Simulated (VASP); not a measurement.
# Cs2KPbF6 (Fm-3m) in VASP: single point with r2SCAN

Aim: the single point of Cs2KPbF6 with r2SCAN.

Program: VASP 6.6.1. These are calculated values, not measurements. Logs are shortened: lines on timing, memory, paths and dates and some standing lists are left out, and cuts for length are marked.

### Step 1. The cell of the first run

It takes space group Fm-3m (No. 225, cubic). Conventional cell: a = 9.727 Å, b = 9.727 Å, c = 9.727 Å, α = 90.00°, β = 90.00°, γ = 90.00°. K (site symmetry m-3m) has 6 F at 2.59 Å within 3.4 Å. Within 4.5 Å of Cs (site symmetry -43m) lie 12 F at 3.44 Å and 4 K at 4.21 Å and 4 Pb at 4.21 Å. Within 3.0 Å of Pb (site symmetry m-3m) lie 6 F at 2.27 Å. Within 3.0 Å of F (site symmetry 4mm) lie 1 Pb at 2.27 Å and 1 K at 2.59 Å.

### Step 2. Single point, r2SCAN

POSCAR

```
Cs2KPbF6
1.0
    0.0000000000      4.8635190000      4.8635190000
    4.8635190000      0.0000000000      4.8635190000
    4.8635190000      4.8635190000      0.0000000000
K Cs Pb F
1 2 1 6
Direct
    0.5000000000      0.5000000000      0.5000000000
    0.2500000000      0.2500000000      0.2500000000
    0.7500000000      0.7500000000      0.7500000000
    0.0000000000      0.0000000000      0.0000000000
    0.2334980000      0.7665020000      0.7665020000
    0.2334980000      0.7665020000      0.2334980000
    0.7665020000      0.2334980000      0.7665020000
    0.7665020000      0.7665020000      0.2334980000
    0.2334980000      0.2334980000      0.7665020000
    0.7665020000      0.2334980000      0.2334980000
```

INCAR.step1

```
PREC = Accurate ; ENCUT = 520
ISMEAR = 0 ; SIGMA = 0.1
LREAL = False ; LASPH = True
NELM = 100 ; NBANDS = 52
GGA = PE ; ALGO = Normal
EDIFF = 1E-4 ; LWAVE = True
LCHARG = False
```

INCAR.step2

```
PREC = Accurate ; ENCUT = 520
EDIFF = 1E-7 ; ISMEAR = 0
SIGMA = 0.1 ; LREAL = False
LASPH = True ; NELM = 100
ALGO = Normal ; ISIF = 2
LWAVE = False ; LCHARG = False
METAGGA = R2SCAN ; LMIXTAU = True
NBANDS = 52 ; ISTART = 1
```

KPOINTS

```
regular mesh
0
Gamma
  4 4 4
```

Potentials or basis: VASP PAW PBE potentials, release 64 (K_sv, Cs_sv, Pb_d, F).

The run is started by

```sh
cat potpaw_PBE.64/K_sv/POTCAR potpaw_PBE.64/Cs_sv/POTCAR potpaw_PBE.64/Pb_d/POTCAR potpaw_PBE.64/F/POTCAR > POTCAR
cp INCAR.step1 INCAR
mpirun -np 1 vasp_std > vasp.out
cp INCAR.step2 INCAR
mpirun -np 1 vasp_std > vasp.out
```

OUTCAR:

```text
PREC = Accurate
   ENCUT = 520
   EDIFF = 1E-7
   ISMEAR = 0
   LREAL = False
   LASPH = True
   NELM = 100
   ISIF = 2
   METAGGA = R2SCAN
   ISTART = 1

 ion  position               nearest neighbor table
   1  0.500  0.500  0.500-   5 2.59   6 2.59   7 2.59   8 2.59   9 2.59  10 2.59
   2  0.250  0.250  0.250-
   3  0.750  0.750  0.750-
   4  0.000  0.000  0.000-   5 2.27   6 2.27   7 2.27   8 2.27   9 2.27  10 2.27
   5  0.233  0.767  0.767-   4 2.27   1 2.59
   6  0.233  0.767  0.233-   4 2.27   1 2.59
   7  0.767  0.233  0.767-   4 2.27   1 2.59
   8  0.767  0.767  0.233-   4 2.27   1 2.59
   9  0.233  0.233  0.767-   4 2.27   1 2.59
  10  0.767  0.233  0.233-   4 2.27   1 2.59

  LATTYP: Found a face centered cubic cell.
 ALAT       =     9.7270380000

  Lattice vectors:

 A1 = (   0.0000000000,   4.8635190000,   4.8635190000)
 A2 = (   4.8635190000,   0.0000000000,   4.8635190000)
 A3 = (   4.8635190000,   4.8635190000,   0.0000000000)

Analysis of symmetry for initial positions (statically):
=====================================================================
 Subroutine PRICEL returns:
 Original cell was already a primitive cell.

 Routine SETGRP: Setting up the symmetry group for a
 face centered cubic supercell.

 Subroutine GETGRP returns: Found 48 space group operations
 (whereof 48 operations were pure point group operations)
 out of a pool of 48 trial point group operations.

The static configuration has the point symmetry O_h .

Analysis of symmetry for dynamics (positions and initial velocities):
=====================================================================
 Subroutine PRICEL returns:
 Original cell was already a primitive cell.

 Routine SETGRP: Setting up the symmetry group for a
 face centered cubic supercell.

 Subroutine GETGRP returns: Found 48 space group operations
 (whereof 48 operations were pure point group operations)
 out of a pool of 48 trial point group operations.

The dynamic configuration has the point symmetry O_h .

 Subroutine INISYM returns: Found 48 space group operations
 (whereof 48 operations are pure point group operations),
 and found     1 'primitive' translations

----------------------------------------------------------------------------------------

                                     Primitive cell

  volume of cell :     230.0816
[... 94 lines left out ...]
   ISIF   =      2    stress and relaxation
   ISYM   =      2    0-nonsym 1-usesym 2-fastsym
   POTIM  = 0.5000    time-step for ionic-motion
   TEBEG  =    0.0;   TEEND  =   0.0 temperature during run
   PSTRESS=    0.0 pullay stress
   NELECT =      83.0000    total number of electrons
   NUPDOWN=      -1.0000    fix difference up-down
   EMIN   =  10.00;   EMAX   =-10.00  energy-range for DOS
   EFERMI =   0.00;   METHOD = LEGACY
   ISMEAR =     0;   SIGMA  =   0.10  broadening in eV -4-tet -1-fermi 0-gaus
   EFERMI_NEDOS =   21; number of points for ismear=-14 and -15
   IALGO  =     38    algorithm
   IMIX   =      4    mixing-type and parameters
     AMIX     =   0.40;   BMIX     =  1.00
     AMIX_MAG =   1.60;   BMIX_MAG =  1.00
  volume/ion in A,a.u.               =      23.01       155.27
  Fermi-wavevector in a.u.,A,eV,Ry     =   1.165396  2.202279 18.478728  1.358148
  Thomas-Fermi vector in A             =   2.301922
   LORBIT       =      0    0 simple, 1 ext, 2 COOP (PROOUT), +10 PAW based schemes
   METAGGA = R2SCAN    functional components
   LHFCALC =     F    Hartree Fock is set to
   AEXX    =    0.0000 exact exchange contribution
   IVDW    =     0    specifies the selected vdW correction
   LEPSILON=     F    determine dielectric tensor
   LRPA    =     F    only Hartree local field effects (RPA)
 non-spin polarized calculation
 Gauss-broadening in eV      SIGMA  =   0.10
  energy-cutoff  :      520.00
  volume of cell :      230.08
 maximum number of plane-waves:      6230
 NGX is ok and might be reduce to    54
   NGX = 25   NGY = 25   NGZ = 25

 number of electron      82.9999993 magnetization

 Free energy of the ion-electron system (eV)
  ---------------------------------------------------
  ext. energy  EPLUGINS =         0.00000000
  ---------------------------------------------------
  free energy    TOTEN  =      -157.88575473 eV

  energy without entropy =     -157.84164702  energy(sigma->0) =     -157.86370088

 E-fermi :   0.1145     XC(G=0):  -8.6676

 val. band max:        0.0764747473   @ k =   0.5000   0.5000   0.0000
 cond. band min:       0.1347697815   @ k =  -0.2500   0.5000   0.2500
 fundamental gap:      0.0582950342
 Fermi energy:         0.1144632259

 k-point     1 :       0.0000    0.0000    0.0000
  band No.  band energies     occupation
      1     -29.1184      2.00000
      2     -23.2470      2.00000
      3     -23.1194      2.00000
      4     -23.1194      2.00000
      5     -23.0718      2.00000
      6     -23.0718      2.00000
[... 429 lines left out ...]
     51       7.7463      0.00000
     52       7.7733      0.00000

------------------------ aborting loop because EDIFF is reached ----------------------------------------

  FORCE on cell =-STRESS in cart. coord.  units (eV):
  Direction    XX          YY          ZZ          XY          YZ          ZX
  --------------------------------------------------------------------------------------
  -------------------------------------------------------------------------------------
  Total       -2.9535693     -2.9535693     -2.9535693      0.0000000      0.0000000      0.0000000
  in kB      -20.5672344    -20.5672344    -20.5672344      0.0000000      0.0000000      0.0000000
  external PRESSURE =     -20.5672344 kB  Pullay stress =       0.0000000 kB

 VOLUME and BASIS-vectors are now :
 -----------------------------------------------------------------------------
  energy-cutoff  :      520.00
  volume of cell :      230.08
      direct lattice vectors                 reciprocal lattice vectors
     0.000000000  4.863519000  4.863519000    -0.102806219  0.102806219  0.102806219
     4.863519000  0.000000000  4.863519000     0.102806219 -0.102806219  0.102806219
     4.863519000  4.863519000  0.000000000     0.102806219  0.102806219 -0.102806219

 POSITION                                       TOTAL-FORCE (eV/Angst)
 -----------------------------------------------------------------------------------
      4.86352      4.86352      4.86352         0.000000     -0.000000      0.000000
      2.43176      2.43176      2.43176         0.000000     -0.000000      0.000000
      7.29528      7.29528      7.29528        -0.000000     -0.000000      0.000000
      0.00000      0.00000      0.00000         0.000000     -0.000000      0.000000
      7.45579      4.86352      4.86352         0.157673     -0.000000      0.000000
      4.86352      2.27124      4.86352         0.000000     -0.157673      0.000000
      4.86352      7.45579      4.86352         0.000000      0.157673      0.000000
      4.86352      4.86352      7.45579         0.000000     -0.000000      0.157673
      4.86352      4.86352      2.27124         0.000000     -0.000000     -0.157673
      2.27124      4.86352      4.86352        -0.157673     -0.000000      0.000000
 -----------------------------------------------------------------------------------
    total drift:                                0.000000      0.000000      0.000000

  FREE ENERGIE OF THE ION-ELECTRON SYSTEM (eV)
  ---------------------------------------------------
  free  energy   TOTEN  =      -157.8857547317 eV

  energy  without entropy=     -157.8416470194  energy(sigma->0) =     -157.86370088
```

Run time: 36 min. Hardware: 1 thread of Intel Xeon 8259CL, shared host; peak memory 0.49 GiB.

What came out:

```yaml
Free_energy: -157.8858 eV
Pressure: -2.1 GPa
Largest_force: 0.158 eV/Å
Band_gap_on_the_k_mesh: zero (an odd number of electrons rules out a gap without spin polarisation)
```

Forces on the atoms (eV/Å):
```
K    0.000  0.000  0.000
Cs   0.000  0.000  0.000
Cs   0.000  0.000  0.000
Pb   0.000  0.000  0.000
F    0.158  0.000  0.000
F    0.000 -0.158  0.000
F    0.000  0.158  0.000
F    0.000  0.000  0.158
F    0.000  0.000 -0.158
F   -0.158  0.000  0.000
```

Caveat: the PAW data sets were made with another functional, which shifts forces and pressure a little; spin-orbit coupling is left out, which moves the levels of the heavy elements; an odd number of electrons without spin polarisation forces a metal; a magnetic or distorted state may lie lower.

The gap in the log of VASP goes by the Fermi energy; the results here count the filled bands.